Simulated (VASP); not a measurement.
# LuTl (P4/mmm) in VASP: relaxation of cell and atoms with r2SCAN

Aim: the relaxation of cell and atoms of LuTl with r2SCAN.

Everything below comes from runs of VASP 6.6.1. Logs are shortened: lines on timing, memory, paths and dates and some standing lists are left out, and cuts for length are marked.

## Step 1: The cell of the first run

Symmetry: P4/mmm, No. 123, tetragonal system. The conventional cell has a = 3.595 Å, b = 3.595 Å, c = 3.942 Å, α = 90.00°, β = 90.00°, γ = 90.00°. Within 4.2 Å of Lu (site symmetry 4/mmm) lie 8 Tl at 3.22 Å and 6 Lu at 3.59 to 3.94 Å. Within 4.2 Å of Tl (site symmetry 4/mmm) lie 8 Lu at 3.22 Å and 6 Tl at 3.59 to 3.94 Å.

## Step 2: Relaxation of cell and atoms, r2SCAN

POSCAR

```
LuTl
1.0
    3.5948720000      0.0000000000      0.0000000000
    0.0000000000      3.5948720000      0.0000000000
    0.0000000000      0.0000000000      3.9415068000
Lu Tl
1 1
Direct
    0.0000000000      0.0000000000      0.0000000000
    0.5000000000      0.5000000000      0.5000000000
```

INCAR.step1

```
  PREC = Accurate
  ENCUT = 600
  ISMEAR = -1
  SIGMA = 0.05
  LREAL = False
  LASPH = True
  NELM = 60
  GGA = PE
  ALGO = Normal
  EDIFF = 1E-4
  LWAVE = True
  LCHARG = False
```

INCAR.step2

```
  PREC = Accurate
  ENCUT = 600
  EDIFF = 1E-6
  ISMEAR = -1
  SIGMA = 0.05
  LREAL = False
  LASPH = True
  NELM = 60
  ALGO = Normal
  ISIF = 3
  LWAVE = False
  LCHARG = False
  METAGGA = R2SCAN
  LMIXTAU = True
  IBRION = 2
  NSW = 80
  EDIFFG = -0.01
  ISTART = 1
```

KPOINTS

```
Automatic mesh
0
Gamma
  11 11 10
```

Potentials or basis: VASP PAW PBE potentials, release 64 (Lu, Tl_d).

The run is started by

```console
$ cat potpaw_PBE.64/Lu/POTCAR potpaw_PBE.64/Tl_d/POTCAR > POTCAR
$ cp INCAR.step1 INCAR
$ mpirun -np 1 vasp_std > vasp.out
$ cp INCAR.step2 INCAR
$ mpirun -np 1 vasp_std > vasp.out
```

OUTCAR:

```text
PREC = Accurate
   ENCUT = 600
   EDIFF = 1E-6
   ISMEAR = -1
   LREAL = False
   LASPH = True
   NELM = 60
   ISIF = 3
   METAGGA = R2SCAN
   IBRION = 2
   NSW = 80
   EDIFFG = -0.01
   ISTART = 1

 ion  position               nearest neighbor table
   1  0.000  0.000  0.000-   2 3.22   2 3.22   2 3.22   2 3.22   2 3.22   2 3.22   2 3.22   2 3.22

   2  0.500  0.500  0.500-   1 3.22   1 3.22   1 3.22   1 3.22   1 3.22   1 3.22   1 3.22   1 3.22

  LATTYP: Found a simple tetragonal cell.
 ALAT       =     3.5948720000
 C/A-ratio  =     1.0964247962

  Lattice vectors:

 A1 = (   3.5948720000,   0.0000000000,   0.0000000000)
 A2 = (   0.0000000000,   3.5948720000,   0.0000000000)
 A3 = (   0.0000000000,   0.0000000000,   3.9415068000)

Analysis of symmetry for initial positions (statically):
=====================================================================
 Subroutine PRICEL returns:
 Original cell was already a primitive cell.

 Routine SETGRP: Setting up the symmetry group for a
 simple tetragonal supercell.

 Subroutine GETGRP returns: Found 16 space group operations
 (whereof 16 operations were pure point group operations)
 out of a pool of 16 trial point group operations.

The static configuration has the point symmetry D_4h.

Analysis of symmetry for dynamics (positions and initial velocities):
=====================================================================
 Subroutine PRICEL returns:
 Original cell was already a primitive cell.

 Routine SETGRP: Setting up the symmetry group for a
 simple tetragonal supercell.

 Subroutine GETGRP returns: Found 16 space group operations
 (whereof 16 operations were pure point group operations)
 out of a pool of 16 trial point group operations.

The dynamic configuration has the point symmetry D_4h.

 Subroutine INISYM returns: Found 16 space group operations
 (whereof 16 operations are pure point group operations),
 and found     1 'primitive' translations

----------------------------------------------------------------------------------------

                                     Primitive cell

  volume of cell :      50.9365

  direct lattice vectors                    reciprocal lattice vectors
     3.594872000  0.000000000  0.000000000     0.278174021  0.000000000  0.000000000
     0.000000000  3.594872000  0.000000000     0.000000000  0.278174021  0.000000000
     0.000000000  0.000000000  3.941506800     0.000000000  0.000000000  0.253710079

  length of vectors
     3.594872000  3.594872000  3.941506800     0.278174021  0.278174021  0.253710079

  position of ions in fractional coordinates (direct lattice)
     0.000000000  0.000000000  0.000000000
     0.500000000  0.500000000  0.500000000

  ion indices of the primitive-cell ions
   primitive index   ion index
                 1           1
                 2           2

----------------------------------------------------------------------------------------

 KPOINTS: Automatic mesh

Automatic generation of k-mesh.
 Grid dimensions read from file:
 generate k-points for:   11   11   10

 Generating k-lattice:

  Cartesian coordinates                     Fractional coordinates (reciprocal lattice)
     0.025288547  0.000000000  0.000000000     0.090909091  0.000000000  0.000000000
     0.000000000  0.025288547  0.000000000     0.000000000  0.090909091  0.000000000
     0.000000000  0.000000000  0.025371008     0.000000000  0.000000000  0.100000000

  Length of vectors
     0.025288547  0.025288547  0.025371008

  Shift w.r.t. Gamma in fractional coordinates (k-lattice)
     0.000000000  0.000000000  0.000000000

 Subroutine IBZKPT returns following result:
 ===========================================

 Found    126 irreducible k-points:

 Following reciprocal coordinates:
            Coordinates               Weight
  0.000000  0.000000  0.000000      1.000000
  0.090909  0.000000  0.000000      4.000000
  0.181818  0.000000  0.000000      4.000000
  0.272727  0.000000  0.000000      4.000000
  0.363636  0.000000  0.000000      4.000000
  0.454545  0.000000  0.000000      4.000000
[... 16 lines left out ...]
  0.090909  0.000000  0.100000      8.000000
  0.181818  0.000000  0.100000      8.000000
 [... further k-points ...]
   k-points           NKPTS =    126   k-points in BZ     NKDIM =    126   number of bands    NBANDS=     23
   number of dos      NEDOS =    301   number of ions     NIONS =      2
   total plane-waves  NPLWV =  28800
   dimension x,y,z NGX =    30 NGY =   30 NGZ =   32
   dimension x,y,z NGXF=    60 NGYF=   60 NGZF=   64
   ions per type =               1   1
   NGX,Y,Z   is equivalent  to a cutoff of  13.87, 13.87, 13.50 a.u.
   NGXF,Y,Z  is equivalent  to a cutoff of  27.75, 27.75, 26.99 a.u.
 SYSTEM =  unknown system
   PREC   = accura    normal or accurate (medium, high low for compatibility)
   ISTART =      1    job   : 0-new  1-cont  2-samecut
   ICHARG =      0    charge: 1-file 2-atom 10-const
   ISPIN  =      1    spin polarized calculation?
   LNONCOLLINEAR =      F non collinear calculations
   LSORBIT =      F    spin-orbit coupling
   LASPH  =      T    aspherical Exc in radial PAW
   ENCUT  =  600.0 eV  44.10 Ry    6.64 a.u.   7.18  7.18  7.87*2*pi/ulx,y,z
   NELM   =     60;   NELMIN=  2; NELMDL=  0     # of ELM steps
   EDIFF  = 0.1E-05   stopping-criterion for ELM
   LREAL  =      F    real-space projection
   EDIFFG = -.1E-01   stopping-criterion for IOM
   NSW    =     80    number of steps for IOM
   IBRION =      2    ionic relax: 0-MD 1-quasi-New 2-CG
   NFREE  =      1    steps in history (QN), initial steepest desc. (CG)
   ISIF   =      3    stress and relaxation
   ISYM   =      2    0-nonsym 1-usesym 2-fastsym
   POTIM  = 0.5000    time-step for ionic-motion
   TEBEG  =    0.0;   TEEND  =   0.0 temperature during run
   PSTRESS=    0.0 pullay stress
   NELECT =      38.0000    total number of electrons
   NUPDOWN=      -1.0000    fix difference up-down
   EMIN   =  10.00;   EMAX   =-10.00  energy-range for DOS
   EFERMI =   0.00;   METHOD = LEGACY
   ISMEAR =    -1;   SIGMA  =   0.05  broadening in eV -4-tet -1-fermi 0-gaus
   EFERMI_NEDOS =   21; number of points for ismear=-14 and -15
   IALGO  =     38    algorithm
   IMIX   =      4    mixing-type and parameters
     AMIX     =   0.40;   BMIX     =  1.00
     AMIX_MAG =   1.60;   BMIX_MAG =  1.00
  volume/ion in A,a.u.               =      25.47       171.87
  Fermi-wavevector in a.u.,A,eV,Ry     =   1.484772  2.805811 29.994678  2.204547
  Thomas-Fermi vector in A             =   2.598267
   LORBIT       =      0    0 simple, 1 ext, 2 COOP (PROOUT), +10 PAW based schemes
   METAGGA = R2SCAN    functional components
   LHFCALC =     F    Hartree Fock is set to
   AEXX    =    0.0000 exact exchange contribution
   IVDW    =     0    specifies the selected vdW correction
   LEPSILON=     F    determine dielectric tensor
   LRPA    =     F    only Hartree local field effects (RPA)
 conjugate gradient relaxation of ions
 non-spin polarized calculation
  energy-cutoff  :      600.00
  volume of cell :       50.94
 maximum number of plane-waves:      1717
 NGX is ok and might be reduce to    30
   NGX = 15   NGY = 15   NGZ = 15

--------------------------------------- Ionic step        1  -------------------------------------------

 number of electron      38.0000006 magnetization

 Free energy of the ion-electron system (eV)
  ---------------------------------------------------
  ext. energy  EPLUGINS =         0.00000000
  ---------------------------------------------------
  free energy    TOTEN  =       -91.88331161 eV

  energy without entropy =      -91.87100209  energy(sigma->0) =      -91.87715685

------------------------ aborting loop because EDIFF is reached ----------------------------------------

  FORCE on cell =-STRESS in cart. coord.  units (eV):
  Direction    XX          YY          ZZ          XY          YZ          ZX
  --------------------------------------------------------------------------------------
  -------------------------------------------------------------------------------------
  Total        0.0037760      0.0037760      0.2310421      0.0000000     -0.0000000      0.0000000
  in kB        0.1187703      0.1187703      7.2672918      0.0000000     -0.0000000      0.0000000
  external PRESSURE =       2.5016108 kB  Pullay stress =       0.0000000 kB
[... 89 lines left out ...]
  FREE ENERGIE OF THE ION-ELECTRON SYSTEM (eV)
  ---------------------------------------------------
  free  energy   TOTEN  =       -91.8846141763 eV

  energy  without entropy=      -91.8724797673  energy(sigma->0) =      -91.87854697

[... ionic steps 4 to 9 ...]

--------------------------------------- Ionic step       10  -------------------------------------------

 number of electron      38.0000000 magnetization

------------------------ aborting loop because EDIFF is reached ----------------------------------------

  FORCE on cell =-STRESS in cart. coord.  units (eV):
  Direction    XX          YY          ZZ          XY          YZ          ZX
  --------------------------------------------------------------------------------------
  -------------------------------------------------------------------------------------
  Total       -0.0341061     -0.0341061     -0.0460516      0.0000000     -0.0000000      0.0000000
  in kB       -1.0708368     -1.0708368     -1.4458908      0.0000000     -0.0000000      0.0000000
  external PRESSURE =      -1.1958548 kB  Pullay stress =       0.0000000 kB
[... 57 lines left out ...]
  energy  without entropy=      -91.8839977754  energy(sigma->0) =      -91.89027185

--------------------------------------- Ionic step       12  -------------------------------------------

 number of electron      38.0000000 magnetization

 Free energy of the ion-electron system (eV)
  ---------------------------------------------------
  ext. energy  EPLUGINS =         0.00000000
  ---------------------------------------------------
  free energy    TOTEN  =       -91.89670630 eV

  energy without entropy =      -91.88414600  energy(sigma->0) =      -91.89042615

 E-fermi :   5.6394     XC(G=0): -12.0312

 val. band max:        5.6374797126   @ k =   0.0909   0.0909   0.0000
 cond. band min:       5.6411712883   @ k =   0.0000   0.0000   0.2000
 fundamental gap:      0.0036915757
 Fermi energy:         5.6393867208

 k-point     1 :       0.0000    0.0000    0.0000
  band No.  band energies     occupation
      1     -53.0530      2.00000
      2     -23.0934      2.00000
      3     -22.9285      2.00000
      4     -22.9285      2.00000
      5      -6.7681      2.00000
      6      -6.6000      2.00000
[... 613 lines left out ...]
     22       8.7833      0.00000
     23       9.7697      0.00000

 [... further k-points ...]

------------------------ aborting loop because EDIFF is reached ----------------------------------------

  FORCE on cell =-STRESS in cart. coord.  units (eV):
  Direction    XX          YY          ZZ          XY          YZ          ZX
  --------------------------------------------------------------------------------------
  -------------------------------------------------------------------------------------
  Total       -0.0150789     -0.0150789     -0.0191058      0.0000000     -0.0000000      0.0000000
  in kB       -0.4738834     -0.4738834     -0.6004359      0.0000000     -0.0000000      0.0000000
  external PRESSURE =      -0.5160676 kB  Pullay stress =       0.0000000 kB
[... 17 lines left out ...]
  FREE ENERGIE OF THE ION-ELECTRON SYSTEM (eV)
  ---------------------------------------------------
  free  energy   TOTEN  =       -91.8967063024 eV

  energy  without entropy=      -91.8841460045  energy(sigma->0) =      -91.89042615

 reached required accuracy - stopping structural energy minimisation
```

Run time: 51 min. Hardware: 1 thread of Intel Xeon 6975P-C (Granite Rapids), shared host; peak memory 0.36 GiB.

What came out:

```
Free energy                           : -91.8967 eV
Relaxed volume                        : 25.49 Å³/atom
Relaxed cell                          : a = 3.472 Å, b = 3.472 Å, c = 4.229 Å, α = 90.00°, β = 90.00°, γ = 90.00°
Space group after relaxing (to 0.1 Å) : P4/mmm (No. 123)
Energy gained by relaxing             : 6.7 meV/atom
Ionic steps                           : 12
Pressure after relaxing               : -0.1 GPa
Band gap on the k mesh                : zero (bands 19 and 20 overlap by 2.46 eV)
```

The path:
| step | energy change (eV) | largest force (eV/Å) | pressure (GPa) | volume (Å³) |
| --- | --- | --- | --- | --- |
| 1 | 0.0000 | 0.0000 | 0.25 | 50.94 |
| 2 | -0.0010 | 0.0000 | -0.11 | 51.23 |
| 3 | -0.0013 | 0.0000 | -0.39 | 51.42 |
| 4 | -0.0019 | 0.0000 | -0.43 | 51.41 |
| 5 | -0.0040 | 0.0000 | -0.46 | 51.38 |
| 6 | -0.0079 | 0.0000 | -0.41 | 51.31 |
| 7 | -0.0128 | 0.0000 | -0.18 | 51.10 |
| 8 | 0.0087 | 0.0000 | 0.27 | 50.49 |
| 9 | -0.0134 | 0.0000 | -0.13 | 51.05 |
| 10 | -0.0134 | 0.0000 | -0.12 | 51.03 |
| 11 | -0.0132 | 0.0000 | 0.22 | 50.80 |
| 12 | -0.0134 | 0.0000 | -0.05 | 50.98 |

Final structure:
```
Lu Tl
1.0
     3.47202    0.00000    0.00000
     0.00000    3.47202    0.00000
     0.00000    0.00000    4.22907
Lu Tl
1 1
Direct
  0.00000 0.00000 0.00000
  0.50000 0.50000 0.50000
```

Caveat: the PAW data sets were made with another functional, which shifts forces and pressure a little; spin-orbit coupling is left out, which moves the levels of the heavy elements.
